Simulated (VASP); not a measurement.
# Cr2FeS4 (Daubreelite) with r2SCAN + rVV10: from relaxation to properties

How well does r2SCAN + rVV10 reproduce what experiment finds for Cr2FeS4 (Daubreelite)? The cell is relaxed first, and properties follow on it. The steps: relaxing cell and atoms (r2SCAN + rVV10), single point with fields (r2SCAN + rVV10), band structure (r2SCAN + rVV10), density of states (r2SCAN + rVV10) and vibrations at Γ (r2SCAN + rVV10). The start is a cell from a database of measured crystal structures.

Program: VASP 6.6.1. Level of theory: r2SCAN with rVV10, spin-polarised from a ferromagnetic start; plane waves and PAW (Cr_pv, Fe, S). Results are calculated unless marked as measured.

**Measured values to reproduce.**

“FeCr2S4 in magnetic fields: possible evidence for a multiferroic ground state” (2013, arxiv:1309.2140) reports for FeCr2S4, cubic spinel, by neutron powder diffraction, Rietveld (polycrystalline, solid-state reaction, annealed in chalcogen atmosphere, 4 K): lattice constant a (cubic lattice parameter at 4 K) 9.97989 ± 3e-05 Å [Measured below the orbital-ordering transition (about 10 K) in the ferrimagnetic state …].

## (1) The structure

Before any relaxation, the start is as follows. It takes space group Fd-3m (No. 227, cubic). Conventional cell: a = 9.976 Å, b = 9.976 Å, c = 9.976 Å, α = 90.00°, β = 90.00°, γ = 90.00°. Nearest to Cr lie 6 S at 2.40 Å. Nearest to Fe lie 4 S at 2.32 Å. Nearest to S lie 1 Fe at 2.32 Å and 3 Cr at 2.40 Å. Farther neighbours and most contacts between anions are not listed.

Structure file:

```
Cr Fe S
1.0
     0.00000    4.98815    4.98815
     4.98815    0.00000    4.98815
     4.98815    4.98815    0.00000
Cr Fe S
4 2 8
Direct
  0.12500 0.12500 0.12500
  0.62500 0.12500 0.12500
  0.12500 0.12500 0.62500
  0.12500 0.62500 0.12500
  0.75000 0.75000 0.75000
  0.50000 0.50000 0.50000
  0.88454 0.88454 0.88454
  0.90362 0.36546 0.36546
  0.88454 0.88454 0.34638
  0.36546 0.90362 0.36546
  0.34638 0.88454 0.88454
  0.36546 0.36546 0.36546
  0.88454 0.34638 0.88454
  0.36546 0.36546 0.90362
```

## (2) Relaxing cell and atoms (r2SCAN + rVV10)

The start need not lie at this functional's minimum. ISIF = 3 frees volume, shape and positions, and EDIFFG sets the threshold on forces and stress at which the search stops. r2SCAN adds the kinetic-energy density, costs more than a GGA and is run with LASPH. LUSE_VDW switches on a nonlocal correlation term for dispersion.

Input file INCAR:

```
SYSTEM = Cr2FeS4
PREC = Accurate
ENCUT = 400
EDIFF = 1E-06
NELM = 100
ISMEAR = 0
SIGMA = 0.05
LREAL = .FALSE.
ALGO = Normal
METAGGA = R2SCAN
LUSE_VDW = .TRUE.
IVDW_NL = 2
BPARAM = 11.95
CPARAM = 0.0093
LASPH = .TRUE.
NBANDS = 88
ISPIN = 2
MAGMOM = 3 3 3 3 3 3 0 0 0 0 0 0 0 0
LMAXMIX = 4
LORBIT = 11
LWAVE = .FALSE.
LCHARG = .FALSE.
KPAR = 8
IBRION = 2
NSW = 60
ISIF = 3
EDIFFG = -0.01
```

Input file POSCAR:

```
Cr2FeS4
1.0
    0.0000000000      4.9881500000      4.9881500000
    4.9881500000      0.0000000000      4.9881500000
    4.9881500000      4.9881500000      0.0000000000
Cr Fe S
4 2 8
Direct
    0.1250000000      0.1250000000      0.1250000000
    0.6250000000      0.1250000000      0.1250000000
    0.1250000000      0.1250000000      0.6250000000
    0.1250000000      0.6250000000      0.1250000000
    0.7500000000      0.7500000000      0.7500000000
    0.5000000000      0.5000000000      0.5000000000
    0.8845400000      0.8845400000      0.8845400000
    0.9036200000      0.3654600000      0.3654600000
    0.8845400000      0.8845400000      0.3463800000
    0.3654600000      0.9036200000      0.3654600000
    0.3463800000      0.8845400000      0.8845400000
    0.3654600000      0.3654600000      0.3654600000
    0.8845400000      0.3463800000      0.8845400000
    0.3654600000      0.3654600000      0.9036200000
```

Input file KPOINTS:

```
Automatic mesh
0
Gamma
4 4 4
0 0 0
```

Potentials, in the order of the species: Cr_pv, Fe and S (PBE family, release 64).

Launch:

```
$ mpirun -np 8 vasp_std
```

The log of the run:

```text
[banner, memory and clock lines left out]
running    8 mpi-ranks, on    1 nodes
 distrk:  each k-point on    1 cores,    8 groups
 distr:  one band on    1 cores,    1 groups

 POSCAR found type information on POSCAR CrFeS
 POSCAR found :  3 types and      14 ions
|                                                                             |
|           W    W    AA    RRRRR   N    N  II  N    N   GGGG   !!!           |
|           W    W   A  A   R    R  NN   N  II  NN   N  G    G  !!!           |
|           W    W  A    A  R    R  N N  N  II  N N  N  G       !!!           |
|           W WW W  AAAAAA  RRRRR   N  N N  II  N  N N  G  GGG   !            |
|           WW  WW  A    A  R   R   N   NN  II  N   NN  G    G                |
|           W    W  A    A  R    R  N    N  II  N    N   GGGG   !!!           |
|                                                                             |
|     For optimal performance we recommend to set                             |
|       NCORE = 2 up to number-of-cores-per-socket                            |
|     NCORE specifies how many cores store one orbital (NPAR=cpu/NCORE).      |
|     This setting can greatly improve the performance of VASP for DFT.       |
|     The default, NCORE=1 might be grossly inefficient on modern             |
|     multi-core architectures or massively parallel machines. Do your        |
|     Unfortunately you need to use the default for GW and RPA                |
|     calculations (for HF NCORE is supported but not extensively tested      |
|     yet).                                                                   |
|                                                                             |

|                                                                             |
|               ----> ADVICE to this user running VASP <----                  |
|                                                                             |
|     You have switched on vdW-DFT.                                           |
|     This routine was written and supplied by Jiri Klimes. We recommend      |
|     that you carefully read and cite the following publications:            |
|       J. Klimes, D.R. Bowler, A. Michelides                                 |
|          J. Phys.: Cond Matt. 22 022201 (2010)                              |
|       J. Klimes, D.R. Bowler, A. Michelides                                 |
|          Phys. Rev. B. 83, 195131 (2011)                                    |
|     and references therein.                                                 |
|                                                                             |

|                                                                             |
|               ----> ADVICE to this user running VASP <----                  |
|                                                                             |
|     You enforced a specific xc type in the INCAR file but a different       |
|     [... a line on the potential file left out ...]
|     I HOPE YOU KNOW WHAT YOU ARE DOING!                                     |
|                                                                             |

 LDA part: xc-table for (None), standard interpolation
 POSCAR, INCAR and KPOINTS ok, starting setup
 FFT: planning ... GRIDC
 FFT: planning ... GRID_SOFT
 FFT: planning ... GRID
 WAVECAR not read
 entering main loop
       N       E                     dE             d eps       ncg     rms          rms(c)
Total rVV10 correction in eV:      2.5450318   121.6274641
Total rVV10 correction in eV:      2.5450318   121.6274641
Total rVV10 correction in eV:      2.5450318   121.6274641
Total rVV10 correction in eV:      2.5450318   121.6274641
Total rVV10 correction in eV:      2.5450318   121.6274641
Total rVV10 correction in eV:      2.5450318   121.6274641
Total rVV10 correction in eV:      2.5450318   121.6274641
Total rVV10 correction in eV:      2.5450318   121.6274641
DAV:   1     0.104697572364E+04    0.10470E+04   -0.46759E+04  3160   0.109E+03
DAV:   2    -0.603127277456E+02   -0.11073E+04   -0.10333E+04  2888   0.343E+02
DAV:   3    -0.188938165549E+03   -0.12863E+03   -0.12125E+03  3224   0.125E+02
DAV:   4    -0.195738754986E+03   -0.68006E+01   -0.67054E+01  3624   0.307E+01
DAV:   5    -0.196064250146E+03   -0.32550E+00   -0.32481E+00  4264   0.668E+00    0.401E+01
Total rVV10 correction in eV:      2.4815647   121.6274585
Total rVV10 correction in eV:      2.4815647   121.6274585
Total rVV10 correction in eV:      2.4815647   121.6274585
Total rVV10 correction in eV:      2.4815647   121.6274585
Total rVV10 correction in eV:      2.4815647   121.6274585
Total rVV10 correction in eV:      2.4815647   121.6274585
Total rVV10 correction in eV:      2.4815647   121.6274585
Total rVV10 correction in eV:      2.4815647   121.6274585
DAV:   6    -0.195843050241E+03    0.22120E+00   -0.16905E+02  3880   0.108E+02    0.985E+01
Total rVV10 correction in eV:      2.5130243   121.6274584
Total rVV10 correction in eV:      2.5130243   121.6274584
Total rVV10 correction in eV:      2.5130243   121.6274584
Total rVV10 correction in eV:      2.5130243   121.6274584
Total rVV10 correction in eV:      2.5130243   121.6274584
Total rVV10 correction in eV:      2.5130243   121.6274584
Total rVV10 correction in eV:      2.5130243   121.6274584
Total rVV10 correction in eV:      2.5130243   121.6274584
DAV:   7    -0.161581282618E+03    0.34262E+02   -0.86567E+01  3816   0.828E+01    0.311E+01
Total rVV10 correction in eV:      2.5319479   121.6274584
Total rVV10 correction in eV:      2.5319479   121.6274584
Total rVV10 correction in eV:      2.5319479   121.6274584
Total rVV10 correction in eV:      2.5319479   121.6274584
Total rVV10 correction in eV:      2.5319479   121.6274584
Total rVV10 correction in eV:      2.5319479   121.6274584
Total rVV10 correction in eV:      2.5319479   121.6274584
Total rVV10 correction in eV:      2.5319479   121.6274584
DAV:   8    -0.162249891444E+03   -0.66861E+00   -0.18973E+01  4072   0.337E+01    0.158E+01
Total rVV10 correction in eV:      2.5615684   121.6274582
Total rVV10 correction in eV:      2.5615684   121.6274582
Total rVV10 correction in eV:      2.5615684   121.6274582
Total rVV10 correction in eV:      2.5615684   121.6274582
Total rVV10 correction in eV:      2.5615684   121.6274582
Total rVV10 correction in eV:      2.5615684   121.6274582
Total rVV10 correction in eV:      2.5615684   121.6274582
Total rVV10 correction in eV:      2.5615684   121.6274582
DAV:   9    -0.162596789887E+03   -0.34690E+00   -0.47033E+00  4136   0.188E+01    0.102E+01
Total rVV10 correction in eV:      2.5859269   121.6274585
[...]
bond charge predicted
       N       E                     dE             d eps       ncg     rms          rms(c)
Total rVV10 correction in eV:      2.6081931   121.6274586
Total rVV10 correction in eV:      2.6081931   121.6274586
Total rVV10 correction in eV:      2.6081931   121.6274586
Total rVV10 correction in eV:      2.6081931   121.6274586
Total rVV10 correction in eV:      2.6081931   121.6274586
Total rVV10 correction in eV:      2.6081931   121.6274586
Total rVV10 correction in eV:      2.6081931   121.6274586
Total rVV10 correction in eV:      2.6081931   121.6274586
DAV:   1    -0.162817441286E+03   -0.55088E-02   -0.10821E-01  2944   0.200E+00    0.735E-01
Total rVV10 correction in eV:      2.6108678   121.6274587
Total rVV10 correction in eV:      2.6108678   121.6274587
Total rVV10 correction in eV:      2.6108678   121.6274587
Total rVV10 correction in eV:      2.6108678   121.6274587
Total rVV10 correction in eV:      2.6108678   121.6274587
Total rVV10 correction in eV:      2.6108678   121.6274587
Total rVV10 correction in eV:      2.6108678   121.6274587
Total rVV10 correction in eV:      2.6108678   121.6274587
DAV:   2    -0.162812911373E+03    0.45299E-02   -0.23511E-02  3016   0.122E+00    0.608E-01
Total rVV10 correction in eV:      2.6112209   121.6274587
Total rVV10 correction in eV:      2.6112209   121.6274587
Total rVV10 correction in eV:      2.6112209   121.6274587
Total rVV10 correction in eV:      2.6112209   121.6274587
Total rVV10 correction in eV:      2.6112209   121.6274587
Total rVV10 correction in eV:      2.6112209   121.6274587
Total rVV10 correction in eV:      2.6112209   121.6274587
Total rVV10 correction in eV:      2.6112209   121.6274587
DAV:   3    -0.162812730592E+03    0.18078E-03   -0.22380E-03  3368   0.475E-01    0.182E-01
Total rVV10 correction in eV:      2.6116116   121.6274587
Total rVV10 correction in eV:      2.6116116   121.6274587
Total rVV10 correction in eV:      2.6116116   121.6274587
Total rVV10 correction in eV:      2.6116116   121.6274587
Total rVV10 correction in eV:      2.6116116   121.6274587
Total rVV10 correction in eV:      2.6116116   121.6274587
Total rVV10 correction in eV:      2.6116116   121.6274587
Total rVV10 correction in eV:      2.6116116   121.6274587
DAV:   4    -0.162812422368E+03    0.30822E-03   -0.79826E-04  3960   0.250E-01    0.118E-01
Total rVV10 correction in eV:      2.6119283   121.6274587
Total rVV10 correction in eV:      2.6119283   121.6274587
Total rVV10 correction in eV:      2.6119283   121.6274587
Total rVV10 correction in eV:      2.6119283   121.6274587
Total rVV10 correction in eV:      2.6119283   121.6274587
Total rVV10 correction in eV:      2.6119283   121.6274587
Total rVV10 correction in eV:      2.6119283   121.6274587
Total rVV10 correction in eV:      2.6119283   121.6274587
DAV:   5    -0.162812384412E+03    0.37956E-04   -0.30685E-04  3976   0.138E-01    0.872E-02
Total rVV10 correction in eV:      2.6119365   121.6274587
Total rVV10 correction in eV:      2.6119365   121.6274587
Total rVV10 correction in eV:      2.6119365   121.6274587
Total rVV10 correction in eV:      2.6119365   121.6274587
Total rVV10 correction in eV:      2.6119365   121.6274587
Total rVV10 correction in eV:      2.6119365   121.6274587
Total rVV10 correction in eV:      2.6119365   121.6274587
Total rVV10 correction in eV:      2.6119365   121.6274587
DAV:   6    -0.162812370968E+03    0.13444E-04   -0.31688E-05  3480   0.357E-02    0.617E-02
Total rVV10 correction in eV:      2.6118063   121.6274587
Total rVV10 correction in eV:      2.6118063   121.6274587
Total rVV10 correction in eV:      2.6118063   121.6274587
Total rVV10 correction in eV:      2.6118063   121.6274587
Total rVV10 correction in eV:      2.6118063   121.6274587
Total rVV10 correction in eV:      2.6118063   121.6274587
Total rVV10 correction in eV:      2.6118063   121.6274587
Total rVV10 correction in eV:      2.6118063   121.6274587
DAV:   7    -0.162812350795E+03    0.20173E-04   -0.89129E-06  3584   0.116E-02    0.279E-02
Total rVV10 correction in eV:      2.6118046   121.6274587
Total rVV10 correction in eV:      2.6118046   121.6274587
Total rVV10 correction in eV:      2.6118046   121.6274587
Total rVV10 correction in eV:      2.6118046   121.6274587
Total rVV10 correction in eV:      2.6118046   121.6274587
Total rVV10 correction in eV:      2.6118046   121.6274587
Total rVV10 correction in eV:      2.6118046   121.6274587
Total rVV10 correction in eV:      2.6118046   121.6274587
DAV:   8    -0.162812312890E+03    0.37906E-04   -0.62208E-06  3328   0.152E-02    0.137E-02
Total rVV10 correction in eV:      2.6118416   121.6274587
Total rVV10 correction in eV:      2.6118416   121.6274587
Total rVV10 correction in eV:      2.6118416   121.6274587
Total rVV10 correction in eV:      2.6118416   121.6274587
Total rVV10 correction in eV:      2.6118416   121.6274587
Total rVV10 correction in eV:      2.6118416   121.6274587
Total rVV10 correction in eV:      2.6118416   121.6274587
Total rVV10 correction in eV:      2.6118416   121.6274587
DAV:   9    -0.162812329077E+03   -0.16188E-04   -0.20472E-06  2160   0.140E-02    0.729E-03
Total rVV10 correction in eV:      2.6118647   121.6274587
Total rVV10 correction in eV:      2.6118647   121.6274587
Total rVV10 correction in eV:      2.6118647   121.6274587
Total rVV10 correction in eV:      2.6118647   121.6274587
Total rVV10 correction in eV:      2.6118647   121.6274587
Total rVV10 correction in eV:      2.6118647   121.6274587
Total rVV10 correction in eV:      2.6118647   121.6274587
Total rVV10 correction in eV:      2.6118647   121.6274587
DAV:  10    -0.162812336811E+03   -0.77336E-05   -0.93524E-07  1640   0.975E-03    0.460E-03
Total rVV10 correction in eV:      2.6118610   121.6274587
Total rVV10 correction in eV:      2.6118610   121.6274587
Total rVV10 correction in eV:      2.6118610   121.6274587
Total rVV10 correction in eV:      2.6118610   121.6274587
Total rVV10 correction in eV:      2.6118610   121.6274587
Total rVV10 correction in eV:      2.6118610   121.6274587
Total rVV10 correction in eV:      2.6118610   121.6274587
Total rVV10 correction in eV:      2.6118610   121.6274587
DAV:  11    -0.162812335642E+03    0.11687E-05   -0.37596E-07  1560   0.466E-03    0.281E-03
Total rVV10 correction in eV:      2.6118544   121.6274587
Total rVV10 correction in eV:      2.6118544   121.6274587
Total rVV10 correction in eV:      2.6118544   121.6274587
Total rVV10 correction in eV:      2.6118544   121.6274587
Total rVV10 correction in eV:      2.6118544   121.6274587
Total rVV10 correction in eV:      2.6118544   121.6274587
Total rVV10 correction in eV:      2.6118544   121.6274587
Total rVV10 correction in eV:      2.6118544   121.6274587
DAV:  12    -0.162812336191E+03   -0.54882E-06   -0.13211E-07  1512   0.227E-03
Total rVV10 correction in eV:      2.6118482   121.6274587
Total rVV10 correction in eV:      2.6118482   121.6274587
Total rVV10 correction in eV:      2.6118482   121.6274587
Total rVV10 correction in eV:      2.6118482   121.6274587
Total rVV10 correction in eV:      2.6118482   121.6274587
Total rVV10 correction in eV:      2.6118482   121.6274587
Total rVV10 correction in eV:      2.6118482   121.6274587
Total rVV10 correction in eV:      2.6118482   121.6274587
Total rVV10 correction in eV:      2.6118505   121.6274587
Total rVV10 correction in eV:      2.6118505   121.6274587
Total rVV10 correction in eV:      2.6118505   121.6274587
Total rVV10 correction in eV:      2.6118505   121.6274587
Total rVV10 correction in eV:      2.6118505   121.6274587
Total rVV10 correction in eV:      2.6118505   121.6274587
Total rVV10 correction in eV:      2.6118505   121.6274587
Total rVV10 correction in eV:      2.6118505   121.6274587
   5 F= -.16281234E+03 E0= -.16280073E+03  d E =-.179736E-02  mag=    20.0000
 curvature:  -0.41 expect dE=-0.405E-05 dE for cont linesearch -0.255E-05
 trial: gam=-0.02111 g(F)=  0.864E-05 g(S)=  0.123E-05 ort = 0.196E-03 (trialstep = 0.956E+00)
 search vector abs. value=  0.436E-05
 reached required accuracy - stopping structural energy minimisation
```

It took 19 min on 8 MPI ranks of AMD EPYC 9R45, shared host; peak memory 7.5 GiB.

Lines that name or quote the potential files are left out of all logs, and their timing lines are given in words.

[end of part 1 of 6]

[Lines on the potential files, build, host, timing and source positions are cut from VASP's logs without a mark.]

[Logs are printed without paths, hosts, clocks, repeated set-up lines and the standing remarks that a program may print on its own settings, such as how far it seeks lower states.]

[Hosts, paths, dates, database ids (printed as entryN), source tags and the programs' standing remarks are cut or masked in the printed files.]

[A measured line is paired with the nearest computed mode of its activity, which favours agreement.]

[In band tables of VASP the shares of atoms and orbitals are scaled to a sum of 1 inside the atoms' spheres.]
